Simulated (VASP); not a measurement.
# InPt3 (Pm-3m) in VASP: a series of runs

Runs on InPt3. Level: PBE. Tasks: single point.

Program: VASP 6.6.1. These are calculated values, not measurements. Logs are shortened: lines on timing, memory, paths and dates and some standing lists are left out, and cuts for length are marked.

## 1. The structure

The structure is cubic, space group Pm-3m (No. 221). The conventional cell has a = 4.049 Å, b = 4.049 Å, c = 4.049 Å, α = 90.00°, β = 90.00°, γ = 90.00°. In (site symmetry m-3m) has 12 Pt at 2.86 Å as nearest neighbours. Pt (site symmetry 4/mmm) has 4 In at 2.86 Å and 8 Pt at 2.86 Å as nearest neighbours.

## 2. Single point, PBE

INCAR reads:

```
SYSTEM = InPt3
PREC = Accurate
ENCUT = 520
EDIFF = 1E-7
ISMEAR = 0
SIGMA = 0.1
LREAL = .FALSE.
LASPH = .TRUE.
NELM = 100
ALGO = Fast
ISIF = 2
LWAVE = .FALSE.
LCHARG = .TRUE.
GGA = PE
LELF = .TRUE.
LVHAR = .TRUE.
NBANDS = 30
```

KPOINTS reads:

```
regular mesh
0
G
  10 10 10
  0 0 0
```

POSCAR reads:

```
InPt3
1.0
    4.0490226490      0.0000000000      0.0000000000
    0.0000000000      4.0490226490      0.0000000000
    0.0000000000      0.0000000000      4.0490226490
In Pt
1 3
Direct
    0.0000000000      0.0000000000      0.0000000000
    0.5000000000      0.5000000000      0.0000000000
    0.0000000000      0.5000000000      0.5000000000
    0.5000000000      0.0000000000      0.5000000000
```

Potentials or basis: VASP PAW PBE potentials, release 64 (In_d, Pt).

On the command line:

```
cat potpaw_PBE.64/In_d/POTCAR potpaw_PBE.64/Pt/POTCAR > POTCAR
mpirun -np 1 vasp_std > vasp.out
```

OUTCAR:

```text
SYSTEM = InPt3
   PREC = Accurate
   ENCUT = 520
   EDIFF = 1E-7
   ISMEAR = 0
   LREAL = .FALSE.
   LASPH = .TRUE.
   NELM = 100
   ISIF = 2
   GGA = PE

 ion  position               nearest neighbor table
   1  0.000  0.000  0.000-   2 2.86   3 2.86   4 2.86   3 2.86   4 2.86   2 2.86   3 2.86   3 2.86
                             2 2.86   4 2.86   4 2.86   2 2.86
   2  0.500  0.500  0.000-   1 2.86   3 2.86   4 2.86   3 2.86   4 2.86   1 2.86   4 2.86   4 2.86
                             1 2.86   3 2.86   3 2.86   1 2.86
   3  0.000  0.500  0.500-   1 2.86   2 2.86   4 2.86   1 2.86   2 2.86   1 2.86   4 2.86   1 2.86
                             2 2.86   4 2.86   2 2.86   4 2.86
   4  0.500  0.000  0.500-   1 2.86   2 2.86   3 2.86   1 2.86   2 2.86   2 2.86   3 2.86   2 2.86
                             1 2.86   3 2.86   1 2.86   3 2.86

  LATTYP: Found a simple cubic cell.
 ALAT       =     4.0490226490

  Lattice vectors:

 A1 = (   4.0490226490,   0.0000000000,   0.0000000000)
 A2 = (   0.0000000000,   4.0490226490,   0.0000000000)
 A3 = (   0.0000000000,   0.0000000000,   4.0490226490)

Analysis of symmetry for initial positions (statically):
=====================================================================
 Subroutine PRICEL returns:
 Original cell was already a primitive cell.

 Routine SETGRP: Setting up the symmetry group for a
 simple cubic supercell.

 Subroutine GETGRP returns: Found 48 space group operations
 (whereof 48 operations were pure point group operations)
 out of a pool of 48 trial point group operations.

The static configuration has the point symmetry O_h .

Analysis of symmetry for dynamics (positions and initial velocities):
=====================================================================
 Subroutine PRICEL returns:
 Original cell was already a primitive cell.

 Routine SETGRP: Setting up the symmetry group for a
 simple cubic supercell.

 Subroutine GETGRP returns: Found 48 space group operations
 (whereof 48 operations were pure point group operations)
 out of a pool of 48 trial point group operations.

The dynamic configuration has the point symmetry O_h .

 Subroutine INISYM returns: Found 48 space group operations
 (whereof 48 operations are pure point group operations),
 and found     1 'primitive' translations

----------------------------------------------------------------------------------------

                                     Primitive cell

  volume of cell :      66.3820

  direct lattice vectors                    reciprocal lattice vectors
     4.049022649  0.000000000  0.000000000     0.246973180  0.000000000  0.000000000
     0.000000000  4.049022649  0.000000000     0.000000000  0.246973180  0.000000000
     0.000000000  0.000000000  4.049022649     0.000000000  0.000000000  0.246973180

  length of vectors
     4.049022649  4.049022649  4.049022649     0.246973180  0.246973180  0.246973180

  position of ions in fractional coordinates (direct lattice)
     0.000000000  0.000000000  0.000000000
     0.500000000  0.500000000  0.000000000
     0.000000000  0.500000000  0.500000000
     0.500000000  0.000000000  0.500000000

  ion indices of the primitive-cell ions
   primitive index   ion index
                 1           1
                 2           2
                 3           3
                 4           4

----------------------------------------------------------------------------------------

 KPOINTS: regular mesh

Automatic generation of k-mesh.
 Grid dimensions read from file:
 generate k-points for:   10   10   10

 Generating k-lattice:

  Cartesian coordinates                     Fractional coordinates (reciprocal lattice)
     0.024697318  0.000000000  0.000000000     0.100000000  0.000000000  0.000000000
     0.000000000  0.024697318  0.000000000     0.000000000  0.100000000  0.000000000
     0.000000000  0.000000000  0.024697318     0.000000000  0.000000000  0.100000000

  Length of vectors
     0.024697318  0.024697318  0.024697318

  Shift w.r.t. Gamma in fractional coordinates (k-lattice)
     0.000000000  0.000000000  0.000000000

 Subroutine IBZKPT returns following result:
 ===========================================

 Found     56 irreducible k-points:

 Following reciprocal coordinates:
            Coordinates               Weight
  0.000000  0.000000  0.000000      1.000000
  0.100000  0.000000  0.000000      6.000000
  0.200000  0.000000  0.000000      6.000000
  0.300000  0.000000  0.000000      6.000000
  0.400000  0.000000  0.000000      6.000000
  0.500000  0.000000  0.000000      3.000000
[... 16 lines left out ...]
  0.200000  0.100000  0.100000     24.000000
  0.300000  0.100000  0.100000     24.000000
 [... further k-points ...]
   k-points           NKPTS =     56   k-points in BZ     NKDIM =     56   number of bands    NBANDS=     30
   number of dos      NEDOS =    301   number of ions     NIONS =      4
   total plane-waves  NPLWV =  27000
   dimension x,y,z NGX =    30 NGY =   30 NGZ =   30
   dimension x,y,z NGXF=    60 NGYF=   60 NGZF=   60
   ions per type =               1   3
   NGX,Y,Z   is equivalent  to a cutoff of  12.32, 12.32, 12.32 a.u.
   NGXF,Y,Z  is equivalent  to a cutoff of  24.63, 24.63, 24.63 a.u.
 SYSTEM =  InPt3
   PREC   = accura    normal or accurate (medium, high low for compatibility)
   ISTART =      0    job   : 0-new  1-cont  2-samecut
   ICHARG =      2    charge: 1-file 2-atom 10-const
   ISPIN  =      1    spin polarized calculation?
   LNONCOLLINEAR =      F non collinear calculations
   LSORBIT =      F    spin-orbit coupling
   LASPH  =      T    aspherical Exc in radial PAW
   ENCUT  =  520.0 eV  38.22 Ry    6.18 a.u.   7.53  7.53  7.53*2*pi/ulx,y,z
   NELM   =    100;   NELMIN=  2; NELMDL= -5     # of ELM steps
   EDIFF  = 0.1E-06   stopping-criterion for ELM
   LREAL  =      F    real-space projection
   EDIFFG = 0.1E-05   stopping-criterion for IOM
   NSW    =      0    number of steps for IOM
   IBRION =     -1    ionic relax: 0-MD 1-quasi-New 2-CG
   NFREE  =      0    steps in history (QN), initial steepest desc. (CG)
   ISIF   =      2    stress and relaxation
   ISYM   =      2    0-nonsym 1-usesym 2-fastsym
   POTIM  = 0.5000    time-step for ionic-motion
   TEBEG  =    0.0;   TEEND  =   0.0 temperature during run
   PSTRESS=    0.0 pullay stress
   NELECT =      43.0000    total number of electrons
   NUPDOWN=      -1.0000    fix difference up-down
   EMIN   =  10.00;   EMAX   =-10.00  energy-range for DOS
   EFERMI =   0.00;   METHOD = LEGACY
   ISMEAR =     0;   SIGMA  =   0.10  broadening in eV -4-tet -1-fermi 0-gaus
   EFERMI_NEDOS =   21; number of points for ismear=-14 and -15
   IALGO  =     68    algorithm
   IMIX   =      4    mixing-type and parameters
     AMIX     =   0.40;   BMIX     =  1.00
     AMIX_MAG =   1.60;   BMIX_MAG =  1.00
  volume/ion in A,a.u.               =      16.60       111.99
  Fermi-wavevector in a.u.,A,eV,Ry     =   1.416492  2.676782 27.299402  2.006449
  Thomas-Fermi vector in A             =   2.537821
   LORBIT       =      0    0 simple, 1 ext, 2 COOP (PROOUT), +10 PAW based schemes
   GGA     = PE    functional components
   LHFCALC =     F    Hartree Fock is set to
   AEXX    =    0.0000 exact exchange contribution
   IVDW    =     0    specifies the selected vdW correction
   LEPSILON=     F    determine dielectric tensor
   LRPA    =     F    only Hartree local field effects (RPA)
 non-spin polarized calculation
 RMM-DIIS sequential band-by-band and
 Gauss-broadening in eV      SIGMA  =   0.10
  energy-cutoff  :      520.00
  volume of cell :       66.38
 maximum number of plane-waves:      1808
   NGX = 15   NGY = 15   NGZ = 15

 number of electron      42.9999984 magnetization

 Free energy of the ion-electron system (eV)
  ---------------------------------------------------
  ext. energy  EPLUGINS =         0.00000000
  ---------------------------------------------------
  free energy    TOTEN  =       -22.27974205 eV

  energy without entropy =      -22.26485111  energy(sigma->0) =      -22.27229658

 E-fermi :  10.3827     XC(G=0): -12.8251

 val. band max:       10.3813483939   @ k =   0.3000   0.2000   0.1000
 cond. band min:      10.3875524646   @ k =   0.0000   0.0000   0.0000
 fundamental gap:      0.0062040707
 Fermi energy:        10.3827249014

 k-point     1 :       0.0000    0.0000    0.0000
  band No.  band energies     occupation
      1      -3.8801      2.00000
      2      -3.8801      2.00000
      3      -3.8284      2.00000
      4      -3.8284      2.00000
      5      -3.8284      2.00000
      6       0.2691      2.00000
[... 22 lines left out ...]
     29      19.4997      0.00000
     30      19.4997      0.00000

 k-point     2 :       0.1000    0.0000    0.0000
  band No.  band energies     occupation
      1      -3.8748      2.00000
      2      -3.8686      2.00000
      3      -3.8271      2.00000
      4      -3.8237      2.00000
      5      -3.8237      2.00000
      6       0.3846      2.00000
[... 22 lines left out ...]
     29      19.5523      0.00000
     30      19.7913      0.00000

 k-point     3 :       0.2000    0.0000    0.0000
  band No.  band energies     occupation
      1      -3.8612      2.00000
      2      -3.8385      2.00000
      3      -3.8238      2.00000
      4      -3.8116      2.00000
      5      -3.8116      2.00000
      6       0.7274      2.00000
[... 22 lines left out ...]
     29      19.3325      0.00000
     30      19.9311      0.00000

 k-point     4 :       0.3000    0.0000    0.0000
  band No.  band energies     occupation
      1      -3.8443      2.00000
      2      -3.8197      2.00000
      3      -3.8012      2.00000
      4      -3.7963      2.00000
      5      -3.7963      2.00000
      6       1.2839      2.00000
[... 22 lines left out ...]
     29      19.2935      0.00000
     30      19.7346      0.00000

 k-point     5 :       0.4000    0.0000    0.0000
  band No.  band energies     occupation
      1      -3.8307      2.00000
      2      -3.8164      2.00000
      3      -3.7839      2.00000
      4      -3.7839      2.00000
      5      -3.7708      2.00000
      6       2.0224      2.00000
[... 22 lines left out ...]
     29      18.9047      0.00000
     30      20.1052      0.00000
[... 526 lines left out ...]
     29      19.8049      0.00000
     30      19.8146      0.00000

 k-point    22 :       0.1000    0.1000    0.1000
  band No.  band energies     occupation
      1      -3.8575      2.00000
      2      -3.8575      2.00000
      3      -3.8185      2.00000
      4      -3.8185      2.00000
      5      -3.8177      2.00000
      6       0.6128      2.00000
[... 22 lines left out ...]
     29      19.9108      0.00000
     30      19.9109      0.00000

 k-point    23 :       0.2000    0.1000    0.1000
  band No.  band energies     occupation
      1      -3.8483      2.00000
      2      -3.8325      2.00000
      3      -3.8137      2.00000
      4      -3.8073      2.00000
      5      -3.8069      2.00000
      6       0.9489      2.00000
[... 22 lines left out ...]
     29      19.1563      0.00000
     30      20.4824      0.00000

 k-point    24 :       0.3000    0.1000    0.1000
  band No.  band energies     occupation
      1      -3.8341      2.00000
      2      -3.8162      2.00000
      3      -3.8016      2.00000
      4      -3.7955      2.00000
      5      -3.7855      2.00000
      6       1.4923      2.00000
[... 22 lines left out ...]
     29      19.9808      0.00000
     30      20.7359      0.00000

 [... further k-points ...]
[... 5 lines left out ...]
  --------------------------------------------------------------------------------------
  -------------------------------------------------------------------------------------
  Total       -0.0767651     -0.0767651     -0.0767651      0.0000000     -0.0000000      0.0000000
  in kB       -1.8527809     -1.8527809     -1.8527809      0.0000000     -0.0000000      0.0000000
  external PRESSURE =      -1.8527809 kB  Pullay stress =       0.0000000 kB

 VOLUME and BASIS-vectors are now :
 -----------------------------------------------------------------------------
  energy-cutoff  :      520.00
  volume of cell :       66.38
      direct lattice vectors                 reciprocal lattice vectors
     4.049022649  0.000000000  0.000000000     0.246973180  0.000000000  0.000000000
     0.000000000  4.049022649  0.000000000     0.000000000  0.246973180  0.000000000
     0.000000000  0.000000000  4.049022649     0.000000000  0.000000000  0.246973180

 POSITION                                       TOTAL-FORCE (eV/Angst)
 -----------------------------------------------------------------------------------
      0.00000      0.00000      0.00000         0.000000      0.000000      0.000000
      2.02451      2.02451      0.00000         0.000000      0.000000      0.000000
      0.00000      2.02451      2.02451         0.000000      0.000000      0.000000
      2.02451      0.00000      2.02451         0.000000      0.000000      0.000000
 -----------------------------------------------------------------------------------
    total drift:                                0.000000      0.000000     -0.000000

  FREE ENERGIE OF THE ION-ELECTRON SYSTEM (eV)
  ---------------------------------------------------
  free  energy   TOTEN  =       -22.2797420496 eV

  energy  without entropy=      -22.2648511071  energy(sigma->0) =      -22.27229658
```

Run time: 84 s. Hardware: 1 thread of AMD EPYC 9R14 (Zen 4), shared host; peak memory 0.2 GiB.

Results:

* Free energy: -22.2797 eV
* Pressure: -0.2 GPa
* Band gap on the k mesh: none (metal or under the smearing width)

Levels at points of the mesh, in eV from the Fermi level:
```
           k point  band 19  band 20  band 21  band 22  band 23  band 24  band 25  band 26
(0.00, 0.00, 0.00)     0.45     0.45     0.45     0.46     0.46     0.46     5.33     6.72
(0.50, 0.00, 0.00)    -1.89    -1.76    -0.70     0.47     3.88     5.66     5.66     6.19
(0.50, 0.50, 0.00)    -1.69    -1.50    -1.44    -0.50     1.42     1.42     7.02     8.76
(0.50, 0.50, 0.50)    -1.44    -1.44    -0.13     0.06     0.06     0.06     2.95     4.05
```

Spin-orbit coupling is left out, which matters for the levels of Pt.

(Part 1 of 2 ends here.)
